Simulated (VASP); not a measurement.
Wanted: the native input for a VASP 6.6.1 run.

```
Task                   : single point
Functional             : PBEsol
Potentials or basis    : VASP PAW PBE potentials, release 64 (Bi_d, Pd)
Cutoff                 : 520 eV
k mesh                 : 6 × 6 × 4
Occupations            : fermi-dirac, width 0.1 eV
Spin                   : no spin polarisation
Dipole correction      : no
Further INCAR settings : ALGO = Normal; EDIFF = 1e-07; NBANDS = 33
```

The structure of BiPd lies in POSCAR:

```
BiPd
1.0
    4.2363300712      0.0000000000      0.0000000000
   -2.1181650356      3.6687694605      0.0000000000
    0.0000000000      0.0000000000      5.6985152748
Bi Pd
2 2
Direct
    0.3333333333      0.6666666667      0.2500000000
    0.6666666667      0.3333333333      0.7500000000
    0.0000000000      0.0000000000      0.0000000000
    0.0000000000      0.0000000000      0.5000000000
```

These files were run (other wordings do the same):

INCAR

```
SYSTEM = BiPd
PREC = Accurate
ENCUT = 520
EDIFF = 1E-7
ISMEAR = -1
SIGMA = 0.1
LREAL = .False.
LASPH = .True.
NELM = 80
ALGO = Normal
ISIF = 2
LWAVE = .False.
LCHARG = .False.
GGA = PS
NBANDS = 33
```

KPOINTS

```
Automatic mesh
0
Gamma
  6 6 4
  0 0 0
```

Potentials or basis: VASP PAW PBE potentials, release 64 (Bi_d, Pd).

Command:

```sh
$ cat potpaw_PBE.64/Bi_d/POTCAR potpaw_PBE.64/Pd/POTCAR > POTCAR
$ mpirun -np 1 vasp_std > vasp.out
```

Results of the run:

```yaml
Pressure: 0.0 GPa
Band_gap_on_the_k_mesh: zero (bands 25 and 26 overlap by 3.96 eV)
```

Caveat: the PAW data sets were made with another functional, which shifts forces and pressure a little; spin-orbit coupling is left out, which moves the levels of the heavy elements.

It took 38 s on 1 thread of AMD EPYC 9R45 96-Core Processor (Zen 5) (shared host), peak memory 0.19 GiB.
